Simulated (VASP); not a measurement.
# Cr2B (I4/mcm) in VASP: further runs

Cr2B is run at these levels: r2SCAN; tasks: single point.

All numbers are computed with VASP 6.6.1; they aren't measurements. Logs are shortened: lines on timing, memory, paths and dates and some standing lists are left out, and cuts for length are marked.

### Step 1. The cell of the first run

Symmetry: I4/mcm, No. 140, tetragonal system. The conventional cell has a = 5.109 Å, b = 5.109 Å, c = 4.244 Å, α = 90.00°, β = 90.00°, γ = 90.00°. Cr (site symmetry m2m) has 4 B at 2.18 Å and 11 Cr at 2.40 to 2.72 Å within 2.9 Å. Within 2.8 Å of B (site symmetry 422) lie 2 B at 2.12 Å and 8 Cr at 2.18 Å.

### Step 2. Single point, r2SCAN

The input, POSCAR:

```
Cr2B
1.0
   -2.5545196900      2.5545196900      2.1220053065
    2.5545196900     -2.5545196900      2.1220053065
    2.5545196900      2.5545196900     -2.1220053065
Cr B
4 2
Direct
    0.6660442689      0.1660442689      0.8320885377
    0.1660442689      0.3339557311      0.5000000000
    0.3339557311      0.8339557311      0.1679114623
    0.8339557311      0.6660442689      0.5000000000
    0.2500000000      0.2500000000      0.0000000000
    0.7500000000      0.7500000000      0.0000000000
```

The input, INCAR.step1:

```
SYSTEM = Cr2B
ALGO = Normal
EDIFF = 1E-4
ENCUT = 520
GGA = PE
ISMEAR = 0
LASPH = .True.
LCHARG = .False.
LREAL = .False.
LWAVE = .True.
NBANDS = 36
NELM = 100
PREC = Accurate
SIGMA = 0.1
```

The input, INCAR.step2:

```
SYSTEM = Cr2B
ALGO = Normal
EDIFF = 1E-6
ENCUT = 520
ISIF = 2
ISMEAR = 0
ISTART = 1
LASPH = .True.
LCHARG = .True.
LELF = .True.
LMIXTAU = .True.
LREAL = .False.
LVHAR = .True.
LWAVE = .False.
METAGGA = R2SCAN
NBANDS = 36
NELM = 100
PREC = Accurate
SIGMA = 0.1
```

The input, KPOINTS:

```
k-points
0
Gamma
  12 12 12
  0 0 0
```

Potentials or basis: VASP PAW PBE potentials, release 64 (Cr_pv, B).

Started as:

```sh
$ cat potpaw_PBE.64/Cr_pv/POTCAR potpaw_PBE.64/B/POTCAR > POTCAR
$ cp INCAR.step1 INCAR
$ mpirun -np 1 vasp_std > vasp.out
$ cp INCAR.step2 INCAR
$ mpirun -np 1 vasp_std > vasp.out
```

OUTCAR:

```text
SYSTEM = Cr2B
   EDIFF = 1E-6
   ENCUT = 520
   ISIF = 2
   ISMEAR = 0
   ISTART = 1
   LASPH = .True.
   LREAL = .False.
   METAGGA = R2SCAN
   NELM = 100
   PREC = Accurate

 ion  position               nearest neighbor table
   1  0.666  0.166  0.832-   5 2.18   6 2.18   5 2.18   6 2.18   3 2.40   3 2.44   3 2.44   4 2.69
                             2 2.69   2 2.69   4 2.69   4 2.72   2 2.72   2 2.72   4 2.72
   2  0.166  0.334  0.500-   6 2.18   5 2.18   5 2.18   6 2.18   4 2.40   4 2.44   4 2.44   1 2.69
                             3 2.69   3 2.69   1 2.69   1 2.72   3 2.72   1 2.72   3 2.72
   3  0.334  0.834  0.168-   5 2.18   6 2.18   5 2.18   6 2.18   1 2.40   1 2.44   1 2.44   4 2.69
                             2 2.69   4 2.69   2 2.69   4 2.72   2 2.72   4 2.72   2 2.72
   4  0.834  0.666  0.500-   5 2.18   6 2.18   6 2.18   5 2.18   2 2.40   2 2.44   2 2.44   3 2.69
                             1 2.69   1 2.69   3 2.69   3 2.72   1 2.72   1 2.72   3 2.72
   5  0.250  0.250  0.000-   6 2.12   6 2.12   1 2.18   3 2.18   2 2.18   4 2.18   2 2.18   4 2.18
                             3 2.18   1 2.18
   6  0.750  0.750  0.000-   5 2.12   5 2.12   1 2.18   3 2.18   4 2.18   4 2.18   2 2.18   2 2.18
                             1 2.18   3 2.18

  LATTYP: Found a body centered tetragonal cell.
 ALAT       =     5.1090393800
 C/A-ratio  =     0.8306866120

  Lattice vectors:

 A1 = (  -2.5545196900,   2.5545196900,   2.1220053065)
 A2 = (   2.5545196900,  -2.5545196900,   2.1220053065)
 A3 = (   2.5545196900,   2.5545196900,  -2.1220053065)

Analysis of symmetry for initial positions (statically):
=====================================================================
 Subroutine PRICEL returns:
 Original cell was already a primitive cell.

 Routine SETGRP: Setting up the symmetry group for a
 body centered tetragonal supercell.

 Subroutine GETGRP returns: Found 16 space group operations
 (whereof  8 operations were pure point group operations)
 out of a pool of 16 trial point group operations.

The static configuration has the point symmetry C_4h.
 The point group associated with its full space group is D_4h.

Analysis of symmetry for dynamics (positions and initial velocities):
=====================================================================
 Subroutine PRICEL returns:
 Original cell was already a primitive cell.

 Routine SETGRP: Setting up the symmetry group for a
 body centered tetragonal supercell.

 Subroutine GETGRP returns: Found 16 space group operations
 (whereof  8 operations were pure point group operations)
 out of a pool of 16 trial point group operations.

The dynamic configuration has the point symmetry C_4h.
 The point group associated with its full space group is D_4h.

 Subroutine INISYM returns: Found 16 space group operations
 (whereof  8 operations are pure point group operations),
 and found     1 'primitive' translations

----------------------------------------------------------------------------------------

                                     Primitive cell

  volume of cell :      55.3892

  direct lattice vectors                    reciprocal lattice vectors
    -2.554519690  2.554519690  2.122005307     0.000000000  0.195731511  0.235626178
     2.554519690 -2.554519690  2.122005307     0.195731511  0.000000000  0.235626178
     2.554519690  2.554519690 -2.122005307     0.195731511  0.195731511  0.000000000

  length of vectors
     4.189755150  4.189755150  4.189755150     0.306317679  0.306317679  0.276806158

  position of ions in fractional coordinates (direct lattice)
     0.666044269  0.166044269  0.832088538
     0.166044269  0.333955731  0.500000000
     0.333955731  0.833955731  0.167911462
     0.833955731  0.666044269  0.500000000
     0.250000000  0.250000000  0.000000000
     0.750000000  0.750000000  0.000000000

  ion indices of the primitive-cell ions
   primitive index   ion index
                 1           1
                 2           2
                 3           3
                 4           4
                 5           5
                 6           6

----------------------------------------------------------------------------------------

 KPOINTS: k-points

Automatic generation of k-mesh.
 Grid dimensions read from file:
 generate k-points for:   12   12   12

 Generating k-lattice:

  Cartesian coordinates                     Fractional coordinates (reciprocal lattice)
     0.000000000  0.016310959  0.019635515     0.083333333  0.000000000  0.000000000
     0.016310959  0.000000000  0.019635515     0.000000000  0.083333333  0.000000000
     0.016310959  0.016310959  0.000000000     0.000000000  0.000000000  0.083333333

  Length of vectors
     0.025526473  0.025526473  0.023067180

  Shift w.r.t. Gamma in fractional coordinates (k-lattice)
     0.000000000  0.000000000  0.000000000

 Subroutine IBZKPT returns following result:
 ===========================================

 Found    163 irreducible k-points:

 Following reciprocal coordinates:
            Coordinates               Weight
  0.000000  0.000000  0.000000      1.000000
  0.083333  0.000000 -0.000000      8.000000
  0.166667  0.000000 -0.000000      8.000000
  0.250000  0.000000  0.000000      8.000000
  0.333333  0.000000 -0.000000      8.000000
  0.416667  0.000000 -0.000000      8.000000
[... 16 lines left out ...]
  0.500000  0.166667  0.000000     16.000000
 -0.416667  0.166667  0.000000     16.000000
 [... further k-points ...]
   k-points           NKPTS =    163   k-points in BZ     NKDIM =    163   number of bands    NBANDS=     36
   number of dos      NEDOS =    301   number of ions     NIONS =      6
   total plane-waves  NPLWV =  32768
   dimension x,y,z NGX =    32 NGY =   32 NGZ =   32
   dimension x,y,z NGXF=    64 NGYF=   64 NGZF=   64
   ions per type =               4   2
   NGX,Y,Z   is equivalent  to a cutoff of  12.70, 12.70, 12.70 a.u.
   NGXF,Y,Z  is equivalent  to a cutoff of  25.39, 25.39, 25.39 a.u.
 SYSTEM =  Cr2B
   PREC   = accura    normal or accurate (medium, high low for compatibility)
   ISTART =      1    job   : 0-new  1-cont  2-samecut
   ICHARG =      0    charge: 1-file 2-atom 10-const
   ISPIN  =      1    spin polarized calculation?
   LNONCOLLINEAR =      F non collinear calculations
   LSORBIT =      F    spin-orbit coupling
   LASPH  =      T    aspherical Exc in radial PAW
   ENCUT  =  520.0 eV  38.22 Ry    6.18 a.u.   7.79  7.79  7.79*2*pi/ulx,y,z
   NELM   =    100;   NELMIN=  2; NELMDL=  0     # of ELM steps
   EDIFF  = 0.1E-05   stopping-criterion for ELM
   LREAL  =      F    real-space projection
   EDIFFG = 0.1E-04   stopping-criterion for IOM
   NSW    =      0    number of steps for IOM
   IBRION =     -1    ionic relax: 0-MD 1-quasi-New 2-CG
   NFREE  =      0    steps in history (QN), initial steepest desc. (CG)
   ISIF   =      2    stress and relaxation
   ISYM   =      2    0-nonsym 1-usesym 2-fastsym
   POTIM  = 0.5000    time-step for ionic-motion
   TEBEG  =    0.0;   TEEND  =   0.0 temperature during run
   PSTRESS=    0.0 pullay stress
   NELECT =      54.0000    total number of electrons
   NUPDOWN=      -1.0000    fix difference up-down
   EMIN   =  10.00;   EMAX   =-10.00  energy-range for DOS
   EFERMI =   0.00;   METHOD = LEGACY
   ISMEAR =     0;   SIGMA  =   0.10  broadening in eV -4-tet -1-fermi 0-gaus
   EFERMI_NEDOS =   21; number of points for ismear=-14 and -15
   IALGO  =     38    algorithm
   IMIX   =      4    mixing-type and parameters
     AMIX     =   0.40;   BMIX     =  1.00
     AMIX_MAG =   1.60;   BMIX_MAG =  1.00
  volume/ion in A,a.u.               =       9.23        62.30
  Fermi-wavevector in a.u.,A,eV,Ry     =   1.623296  3.067585 35.852582  2.635090
  Thomas-Fermi vector in A             =   2.716769
   LORBIT       =      0    0 simple, 1 ext, 2 COOP (PROOUT), +10 PAW based schemes
   METAGGA = R2SCAN    functional components
   LHFCALC =     F    Hartree Fock is set to
   AEXX    =    0.0000 exact exchange contribution
   IVDW    =     0    specifies the selected vdW correction
   LEPSILON=     F    determine dielectric tensor
   LRPA    =     F    only Hartree local field effects (RPA)
 non-spin polarized calculation
 Gauss-broadening in eV      SIGMA  =   0.10
  energy-cutoff  :      520.00
  volume of cell :       55.39
 maximum number of plane-waves:      1511
   NGX = 15   NGY = 15   NGZ = 15

 number of electron      54.0000004 magnetization

 Free energy of the ion-electron system (eV)
  ---------------------------------------------------
  ext. energy  EPLUGINS =         0.00000000
  ---------------------------------------------------
  free energy    TOTEN  =       -76.22298886 eV

  energy without entropy =      -76.20162863  energy(sigma->0) =      -76.21230874

 E-fermi :  10.9989     XC(G=0): -15.0866

 val. band max:       10.9929019270   @ k =  -0.2500  -0.3333   0.2500
 cond. band min:      10.9990808703   @ k =  -0.2500  -0.3333   0.1667
 fundamental gap:      0.0061789434
 Fermi energy:        10.9989206538

 k-point     1 :       0.0000    0.0000    0.0000
  band No.  band energies     occupation
      1     -33.9835      2.00000
      2     -33.9587      2.00000
      3     -33.9587      2.00000
      4     -33.9141      2.00000
      5     -33.9140      2.00000
      6     -33.8464      2.00000
[... 28 lines left out ...]
     35      14.2548      0.00000
     36      14.2548      0.00000

 k-point     2 :       0.0833    0.0000   -0.0000
  band No.  band energies     occupation
      1     -33.9977      2.00000
      2     -33.9780      2.00000
      3     -33.9771      2.00000
      4     -33.8957      2.00000
      5     -33.8841      2.00000
      6     -33.8338      2.00000
[... 28 lines left out ...]
     35      14.2503      0.00000
     36      14.2600      0.00000

 k-point     3 :       0.1667    0.0000   -0.0000
  band No.  band energies     occupation
      1     -34.0269      2.00000
      2     -34.0113      2.00000
      3     -33.9954      2.00000
      4     -33.8558      2.00000
      5     -33.8393      2.00000
      6     -33.8096      2.00000
[... 28 lines left out ...]
     35      14.2195      0.00000
     36      14.2502      0.00000

 k-point     4 :       0.2500    0.0000    0.0000
  band No.  band energies     occupation
      1     -34.0555      2.00000
      2     -34.0430      2.00000
      3     -33.9972      2.00000
      4     -33.8192      2.00000
      5     -33.8093      2.00000
      6     -33.7849      2.00000
[... 28 lines left out ...]
     35      13.8513      0.00000
     36      14.2516      0.00000

 k-point     5 :       0.3333    0.0000   -0.0000
  band No.  band energies     occupation
      1     -34.0776      2.00000
      2     -34.0685      2.00000
      3     -33.9748      2.00000
      4     -33.8145      2.00000
      5     -33.8000      2.00000
      6     -33.7391      2.00000
[... 655 lines left out ...]
 k-point    22 :       0.4167    0.1667   -0.0000
  band No.  band energies     occupation
      1     -34.1100      2.00000
      2     -34.0304      2.00000
      3     -33.9165      2.00000
      4     -33.8848      2.00000
      5     -33.8047      2.00000
      6     -33.7457      2.00000
[... 28 lines left out ...]
     35      13.2724      0.00000
     36      13.3892      0.00000

 k-point    23 :       0.5000    0.1667    0.0000
  band No.  band energies     occupation
      1     -34.0955      2.00000
      2     -34.0256      2.00000
      3     -33.9691      2.00000
      4     -33.8593      2.00000
      5     -33.7768      2.00000
      6     -33.7473      2.00000
[... 28 lines left out ...]
     35      13.5113      0.00000
     36      13.6534      0.00000

 k-point    24 :      -0.4167    0.1667    0.0000
  band No.  band energies     occupation
      1     -34.0745      2.00000
      2     -34.0172      2.00000
      3     -33.9966      2.00000
      4     -33.8430      2.00000
      5     -33.7939      2.00000
      6     -33.7648      2.00000
[... 28 lines left out ...]
     35      13.6450      0.00000
     36      14.1378      0.00000

 [... further k-points ...]

------------------------ aborting loop because EDIFF is reached ----------------------------------------

  FORCE on cell =-STRESS in cart. coord.  units (eV):
  Direction    XX          YY          ZZ          XY          YZ          ZX
  --------------------------------------------------------------------------------------
  -------------------------------------------------------------------------------------
  Total        0.1571931      0.1571931      0.0653224      0.0000000      0.0000000     -0.0000000
  in kB        4.5469387      4.5469387      1.8895030      0.0000000      0.0000000     -0.0000000
  external PRESSURE =       3.6611268 kB  Pullay stress =       0.0000000 kB

 VOLUME and BASIS-vectors are now :
 -----------------------------------------------------------------------------
  energy-cutoff  :      520.00
  volume of cell :       55.39
      direct lattice vectors                 reciprocal lattice vectors
    -2.554519690  2.554519690  2.122005307     0.000000000  0.195731511  0.235626178
     2.554519690 -2.554519690  2.122005307     0.195731511  0.000000000  0.235626178
     2.554519690  2.554519690 -2.122005307     0.195731511  0.195731511  0.000000000

 POSITION                                       TOTAL-FORCE (eV/Angst)
 -----------------------------------------------------------------------------------
      0.84833      3.40285      0.00000        -0.010126     -0.010126     -0.000000
      1.70619      0.84833      0.00000         0.010126     -0.010126     -0.000000
      1.70619     -0.84833      2.12201         0.010126      0.010126      0.000000
      0.84833      1.70619      2.12201        -0.010126      0.010126     -0.000000
      0.00000      0.00000      1.06100        -0.000000      0.000000     -0.000000
      0.00000      0.00000      3.18301        -0.000000      0.000000     -0.000000
 -----------------------------------------------------------------------------------
    total drift:                                0.000000     -0.000000      0.000000

  FREE ENERGIE OF THE ION-ELECTRON SYSTEM (eV)
  ---------------------------------------------------
  free  energy   TOTEN  =       -76.2229888609 eV

  energy  without entropy=      -76.2016286250  energy(sigma->0) =      -76.21230874
```

Run time: 8.5 min. Hardware: 1 thread of Intel Xeon 6975P-C (Granite Rapids), shared host; peak memory 0.36 GiB.

Results:

- Free energy: -76.2230 eV
- Pressure: 0.4 GPa
- Largest force: 0.014 eV/Å
- Band gap on the k mesh: zero (bands 27 and 28 overlap by 0.61 eV)

Forces in eV/Å, atoms in the order of the input:
```
Cr  -0.010 -0.010  0.000
Cr   0.010 -0.010  0.000
Cr   0.010  0.010  0.000
Cr  -0.010  0.010  0.000
B    0.000  0.000  0.000
B    0.000  0.000  0.000
```

Caveat: the PAW data sets were made with another functional, which shifts forces and pressure a little; the run has no spin polarisation. Spin polarisation is off, so any magnetic state and its effect on volume and gap are missing.

### Step 3. Single point, r2SCAN

POSCAR is that of step 2.

The input, INCAR.step1:

```
  PREC = Accurate
  ENCUT = 520
  ISMEAR = 0
  SIGMA = 0.1
  LREAL = F
  LASPH = T
  NELM = 60
  NBANDS = 36
  GGA = PE
  ALGO = Normal
  EDIFF = 1E-4
  LWAVE = T
  LCHARG = F
```

The input, INCAR.step2:

```
  PREC = Accurate
  ENCUT = 520
  EDIFF = 1E-7
  ISMEAR = 0
  SIGMA = 0.1
  LREAL = F
  LASPH = T
  NELM = 60
  ALGO = Normal
  ISIF = 2
  LWAVE = F
  LCHARG = F
  METAGGA = R2SCAN
  LMIXTAU = T
  NBANDS = 36
  ISTART = 1
```

The input, KPOINTS:

```
Automatic mesh
0
Gamma
  12 12 12
```

Potentials or basis: VASP PAW PBE potentials, release 64 (Cr_pv, B).

Started as:

```sh
$ cat potpaw_PBE.64/Cr_pv/POTCAR potpaw_PBE.64/B/POTCAR > POTCAR
$ cp INCAR.step1 INCAR
$ mpirun -np 1 vasp_std > vasp.out
$ cp INCAR.step2 INCAR
$ mpirun -np 1 vasp_std > vasp.out
```

Wall time 9.5 min (1 thread of Intel Xeon 6975P-C (Granite Rapids), shared host); peak memory 0.37 GiB.

Results (log left out):

* Free energy: -76.2230 eV
* Pressure: 0.4 GPa
* Largest force: 0.014 eV/Å
* Band gap on the k mesh: zero (bands 27 and 28 overlap by 0.61 eV)

Forces on the atoms (eV/Å):
```
Cr  -0.010 -0.010  0.000
Cr   0.010 -0.010  0.000
Cr   0.010  0.010  0.000
Cr  -0.010  0.010  0.000
B    0.000  0.000  0.000
B    0.000  0.000  0.000
```

Stress tensor (GPa, compression positive):
```
0.46 0.00 0.00
0.00 0.46 0.00
0.00 0.00 0.19
```

Levels at points of the mesh, in eV from the Fermi level:
| k point | band 24 | band 25 | band 26 | band 27 | band 28 | band 29 | band 30 | band 31 |
| --- | --- | --- | --- | --- | --- | --- | --- | --- |
| (0.00, 0.00, 0.00) | -2.19 | -0.78 | -0.40 | -0.16 | 0.32 | 0.32 | 0.84 | 1.33 |
| (0.50, 0.00, 0.00) | -2.12 | -1.33 | -1.33 | 0.23 | 0.23 | 1.22 | 1.22 | 1.48 |
| (0.50, 0.50, 0.00) | -1.81 | -0.56 | -0.52 | -0.36 | 0.18 | 0.34 | 0.59 | 1.53 |
| (0.50, 0.50, 0.50) | -1.34 | -1.34 | -1.30 | -0.49 | 0.01 | 0.36 | 0.36 | 1.25 |

Caveat: the PAW data sets were made with another functional, which shifts forces and pressure a little; the run has no spin polarisation. Spin polarisation is off, so any magnetic state and its effect on volume and gap are missing.
